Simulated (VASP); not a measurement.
# ZrOs (P4mm) in VASP: a series of runs, part 2 of 2

VASP 6.6.1. The steps go on from the part before.

### 4 Single point, PBEsol (all Zr atoms moved +0.175 Å, as atom 1 along Cartesian [0 1 0])

Contents of INCAR:

```
SYSTEM = ZrOs
PREC     = Accurate       ! precision mode
ENCUT    = 520            ! plane-wave cutoff, eV
EDIFF    = 1E-6           ! SCF threshold, eV
ISMEAR   = 0              ! smearing method
SIGMA    = 0.15           ! smearing width, eV
LREAL    = .False.        ! projectors in reciprocal space
LASPH    = .True.         ! aspherical terms in the spheres
NELM     = 100            ! most SCF steps
ALGO     = Fast           ! electronic algorithm
ISIF     = 2              ! what is computed and relaxed
LWAVE    = .False.        ! write WAVECAR
LCHARG   = .False.        ! write CHGCAR
GGA      = PS             ! functional
NBANDS   = 17             ! bands
```

Contents of KPOINTS:

```
regular mesh
0
Gamma
  14 14 14
  0 0 0
```

Contents of POSCAR:

```
ZrOs
1.0
    3.2630000000      0.0000000000      0.0000000000
    0.0000000000      3.2630000000      0.0000000000
    0.0000000000      0.0000000000      3.2630000000
Zr Os
1 1
Direct
    0.5000000000      0.5536316273      0.5000000000
    0.0000000000      0.0000000000      0.0000000000
```

Potentials or basis: VASP PAW PBE potentials, release 64 (Zr_sv, Os).

Started as:

```console
$ cat potpaw_PBE.64/Zr_sv/POTCAR potpaw_PBE.64/Os/POTCAR > POTCAR
$ mpirun -np 1 vasp_std > vasp.out
```

OUTCAR:

```text
SYSTEM = ZrOs
   PREC = Accurate
   ENCUT = 520
   EDIFF = 1E-6
   ISMEAR = 0
   LREAL = .False.
   LASPH = .True.
   NELM = 100
   ISIF = 2
   GGA = PS

 ion  position               nearest neighbor table
   1  0.500  0.554  0.500-   2 2.73   2 2.73   2 2.73   2 2.73   2 2.93   2 2.93   2 2.93   2 2.93

   2  0.000  0.000  0.000-   1 2.73   1 2.73   1 2.73   1 2.73   1 2.93   1 2.93   1 2.93   1 2.93

  LATTYP: Found a simple cubic cell.
 ALAT       =     3.2630000000

  Lattice vectors:

 A1 = (   3.2630000000,   0.0000000000,   0.0000000000)
 A2 = (   0.0000000000,   3.2630000000,   0.0000000000)
 A3 = (   0.0000000000,   0.0000000000,   3.2630000000)

Analysis of symmetry for initial positions (statically):
=====================================================================
 Subroutine PRICEL returns:
 Original cell was already a primitive cell.

 Routine SETGRP: Setting up the symmetry group for a
 simple cubic supercell.

 Subroutine GETGRP returns: Found  8 space group operations
 (whereof  8 operations were pure point group operations)
 out of a pool of 48 trial point group operations.

The static configuration has the point symmetry C_4v.

Analysis of symmetry for dynamics (positions and initial velocities):
=====================================================================
 Subroutine PRICEL returns:
 Original cell was already a primitive cell.

 Routine SETGRP: Setting up the symmetry group for a
 simple cubic supercell.

 Subroutine GETGRP returns: Found  8 space group operations
 (whereof  8 operations were pure point group operations)
 out of a pool of 48 trial point group operations.

The dynamic configuration has the point symmetry C_4v.

 Subroutine INISYM returns: Found  8 space group operations
 (whereof  8 operations are pure point group operations),
 and found     1 'primitive' translations

----------------------------------------------------------------------------------------

                                     Primitive cell

  volume of cell :      34.7417

  direct lattice vectors                    reciprocal lattice vectors
     3.263000000  0.000000000  0.000000000     0.306466442  0.000000000  0.000000000
     0.000000000  3.263000000  0.000000000     0.000000000  0.306466442  0.000000000
     0.000000000  0.000000000  3.263000000     0.000000000  0.000000000  0.306466442

  length of vectors
     3.263000000  3.263000000  3.263000000     0.306466442  0.306466442  0.306466442

  position of ions in fractional coordinates (direct lattice)
     0.500000000  0.553631627  0.500000000
     0.000000000  0.000000000  0.000000000

  ion indices of the primitive-cell ions
   primitive index   ion index
                 1           1
                 2           2

----------------------------------------------------------------------------------------

 KPOINTS: regular mesh

Automatic generation of k-mesh.
 Grid dimensions read from file:
 generate k-points for:   14   14   14

 Generating k-lattice:

  Cartesian coordinates                     Fractional coordinates (reciprocal lattice)
     0.021890460  0.000000000  0.000000000     0.071428571  0.000000000  0.000000000
     0.000000000  0.021890460  0.000000000     0.000000000  0.071428571  0.000000000
     0.000000000  0.000000000  0.021890460     0.000000000  0.000000000  0.071428571

  Length of vectors
     0.021890460  0.021890460  0.021890460

  Shift w.r.t. Gamma in fractional coordinates (k-lattice)
     0.000000000  0.000000000  0.000000000

 Subroutine IBZKPT returns following result:
 ===========================================

 Found    288 irreducible k-points:

 Following reciprocal coordinates:
            Coordinates               Weight
  0.000000  0.000000  0.000000      1.000000
  0.071429  0.000000  0.000000      4.000000
  0.000000  0.071429  0.000000      2.000000
  0.142857  0.000000  0.000000      4.000000
  0.000000  0.142857  0.000000      2.000000
  0.214286  0.000000  0.000000      4.000000
[... 16 lines left out ...]
  0.071429  0.000000  0.214286      8.000000
  0.285714  0.071429  0.000000      8.000000
 [... further k-points ...]
   k-points           NKPTS =    288   k-points in BZ     NKDIM =    288   number of bands    NBANDS=     17
   number of dos      NEDOS =    301   number of ions     NIONS =      2
   total plane-waves  NPLWV =  13824
   dimension x,y,z NGX =    24 NGY =   24 NGZ =   24
   dimension x,y,z NGXF=    48 NGYF=   48 NGZF=   48
   ions per type =               1   1
   NGX,Y,Z   is equivalent  to a cutoff of  12.23, 12.23, 12.23 a.u.
   NGXF,Y,Z  is equivalent  to a cutoff of  24.46, 24.46, 24.46 a.u.
 SYSTEM =  ZrOs
   PREC   = accura    normal or accurate (medium, high low for compatibility)
   ISTART =      0    job   : 0-new  1-cont  2-samecut
   ICHARG =      2    charge: 1-file 2-atom 10-const
   ISPIN  =      1    spin polarized calculation?
   LNONCOLLINEAR =      F non collinear calculations
   LSORBIT =      F    spin-orbit coupling
   LASPH  =      T    aspherical Exc in radial PAW
   ENCUT  =  520.0 eV  38.22 Ry    6.18 a.u.   6.07  6.07  6.07*2*pi/ulx,y,z
   NELM   =    100;   NELMIN=  2; NELMDL= -5     # of ELM steps
   EDIFF  = 0.1E-05   stopping-criterion for ELM
   LREAL  =      F    real-space projection
   EDIFFG = 0.1E-04   stopping-criterion for IOM
   NSW    =      0    number of steps for IOM
   IBRION =     -1    ionic relax: 0-MD 1-quasi-New 2-CG
   NFREE  =      0    steps in history (QN), initial steepest desc. (CG)
   ISIF   =      2    stress and relaxation
   ISYM   =      2    0-nonsym 1-usesym 2-fastsym
   POTIM  = 0.5000    time-step for ionic-motion
   TEBEG  =    0.0;   TEEND  =   0.0 temperature during run
   PSTRESS=    0.0 pullay stress
   NELECT =      20.0000    total number of electrons
   NUPDOWN=      -1.0000    fix difference up-down
   EMIN   =  10.00;   EMAX   =-10.00  energy-range for DOS
   EFERMI =   0.00;   METHOD = LEGACY
   ISMEAR =     0;   SIGMA  =   0.15  broadening in eV -4-tet -1-fermi 0-gaus
   EFERMI_NEDOS =   21; number of points for ismear=-14 and -15
   IALGO  =     68    algorithm
   IMIX   =      4    mixing-type and parameters
     AMIX     =   0.40;   BMIX     =  1.00
     AMIX_MAG =   1.60;   BMIX_MAG =  1.00
  volume/ion in A,a.u.               =      17.37       117.22
  Fermi-wavevector in a.u.,A,eV,Ry     =   1.361866  2.573554 25.234445  1.854679
  Thomas-Fermi vector in A             =   2.488405
   LORBIT       =      0    0 simple, 1 ext, 2 COOP (PROOUT), +10 PAW based schemes
   GGA     = PS    functional components
   LHFCALC =     F    Hartree Fock is set to
   AEXX    =    0.0000 exact exchange contribution
   IVDW    =     0    specifies the selected vdW correction
   LEPSILON=     F    determine dielectric tensor
   LRPA    =     F    only Hartree local field effects (RPA)
 non-spin polarized calculation
 RMM-DIIS sequential band-by-band and
 Gauss-broadening in eV      SIGMA  =   0.15
  energy-cutoff  :      520.00
  volume of cell :       34.74
 maximum number of plane-waves:       968
   NGX = 13   NGY = 13   NGZ = 13

 number of electron      19.9999999 magnetization

 Free energy of the ion-electron system (eV)
  ---------------------------------------------------
  ext. energy  EPLUGINS =         0.00000000
  ---------------------------------------------------
  free energy    TOTEN  =       -22.30540218 eV

  energy without entropy =      -22.30175957  energy(sigma->0) =      -22.30358087

 E-fermi :   9.7261     XC(G=0): -12.7528

 val. band max:        9.7152981772   @ k =   0.0000   0.3571   0.0714
 cond. band min:       9.7469987302   @ k =   0.0714   0.5000   0.3571
 fundamental gap:      0.0317005530
 Fermi energy:         9.7260719035

 k-point     1 :       0.0000    0.0000    0.0000
  band No.  band energies     occupation
      1     -38.9415      2.00000
      2     -16.8456      2.00000
      3     -16.8339      2.00000
      4     -16.8339      2.00000
      5       1.7052      2.00000
      6       4.4094      2.00000
[... 9 lines left out ...]
     16      17.7835      0.00000
     17      17.8308      0.00000

 k-point     2 :       0.0714    0.0000    0.0000
  band No.  band energies     occupation
      1     -38.9391      2.00000
      2     -16.8613      2.00000
      3     -16.8443      2.00000
      4     -16.8330      2.00000
      5       1.8180      2.00000
      6       4.4888      2.00000
[... 9 lines left out ...]
     16      17.4182      0.00000
     17      18.5903      0.00000
[... 421 lines left out ...]
 k-point    24 :       0.2857    0.0714    0.0000
  band No.  band energies     occupation
      1     -38.9108      2.00000
      2     -17.1592      2.00000
      3     -16.8540      2.00000
      4     -16.8214      2.00000
      5       3.3976      2.00000
      6       5.2680      2.00000
[... 9 lines left out ...]
     16      15.2708      0.00000
     17      21.7021      0.00000

 [... further k-points ...]
[... 5 lines left out ...]
  --------------------------------------------------------------------------------------
  -------------------------------------------------------------------------------------
  Total       -0.1473077     -0.3674248     -0.1473077     -0.0000000      0.0000000      0.0000000
  in kB       -6.7933633    -16.9444648     -6.7933633     -0.0000000      0.0000000      0.0000000
  external PRESSURE =     -10.1770638 kB  Pullay stress =       0.0000000 kB

 VOLUME and BASIS-vectors are now :
 -----------------------------------------------------------------------------
  energy-cutoff  :      520.00
  volume of cell :       34.74
      direct lattice vectors                 reciprocal lattice vectors
     3.263000000  0.000000000  0.000000000     0.306466442  0.000000000  0.000000000
     0.000000000  3.263000000  0.000000000     0.000000000  0.306466442  0.000000000
     0.000000000  0.000000000  3.263000000     0.000000000  0.000000000  0.306466442

 POSITION                                       TOTAL-FORCE (eV/Angst)
 -----------------------------------------------------------------------------------
      1.63150      1.80650      1.63150         0.000000     -1.296641     -0.000000
      0.00000      0.00000      0.00000        -0.000000      1.296641      0.000000
 -----------------------------------------------------------------------------------
    total drift:                                0.000000      0.002844     -0.000000

  FREE ENERGIE OF THE ION-ELECTRON SYSTEM (eV)
  ---------------------------------------------------
  free  energy   TOTEN  =       -22.3054021767 eV

  energy  without entropy=      -22.3017595698  energy(sigma->0) =      -22.30358087
```

It took 52 s on 1 thread of Intel Xeon 6975P-C (Granite Rapids), shared host; peak memory 0.28 GiB.

Results:

| Item | Value |
| --- | --- |
| Free energy | -22.3054 eV |
| Pressure | -1.0 GPa |
| Largest force | 1.297 eV/Å |
| Band gap on the k mesh | zero (bands 10 and 11 overlap by 1.40 eV) |

Forces on the atoms (eV/Å):
```
Zr   0.000 -1.297  0.000
Os   0.000  1.297  0.000
```

Levels at points of the mesh, in eV from the Fermi level:
```
           k point  band 8  band 9  band 10  band 11  band 12  band 13
(0.00, 0.00, 0.00)   -1.74   -1.57    -1.57     1.77     2.19     4.99
(0.50, 0.00, 0.00)   -2.30   -1.81    -0.98    -0.46     0.85     1.25
(0.00, 0.50, 0.00)   -1.71   -1.71    -0.92    -0.90     0.89     0.95
(0.50, 0.50, 0.00)   -3.37    0.36     0.50     1.03     1.32     3.01
(0.50, 0.00, 0.50)   -3.25    0.41     0.43     1.18     1.18     2.60
(0.50, 0.50, 0.50)   -2.19   -2.09    -2.09     0.52     0.54     3.80
```

Caveat: the cell differs from its parent crystal (all Zr atoms moved +0.175 Å, as atom 1 along Cartesian [0 1 0]); the PAW data sets were made with another functional, which shifts forces and pressure a little; spin-orbit coupling is left out, which moves the levels of the heavy elements.

### 5 The runs side by side

```csv
cell,gap on the mesh (eV),pressure (GPa),largest force (eV/Å)
"as given, atomic positions A",none,-0.4,1.48
"as given, atomic positions B",none,-1.6,1.11
"as given, atomic positions C",none,-1.0,1.30
```

Alike in all rows: task single point; level PBEsol; potentials or basis VASP PAW PBE potentials, release 64 (Zr_sv, Os); no spin polarisation; k mesh 14 × 14 × 14; cutoff (eV) 520; smearing gaussian 0.15 eV.

Caveats: the PAW data sets were made with another functional, which shifts forces and pressure a little; spin-orbit coupling is left out, which moves the levels of the heavy elements.

Absolute energies hang on the potentials; compare differences alone.
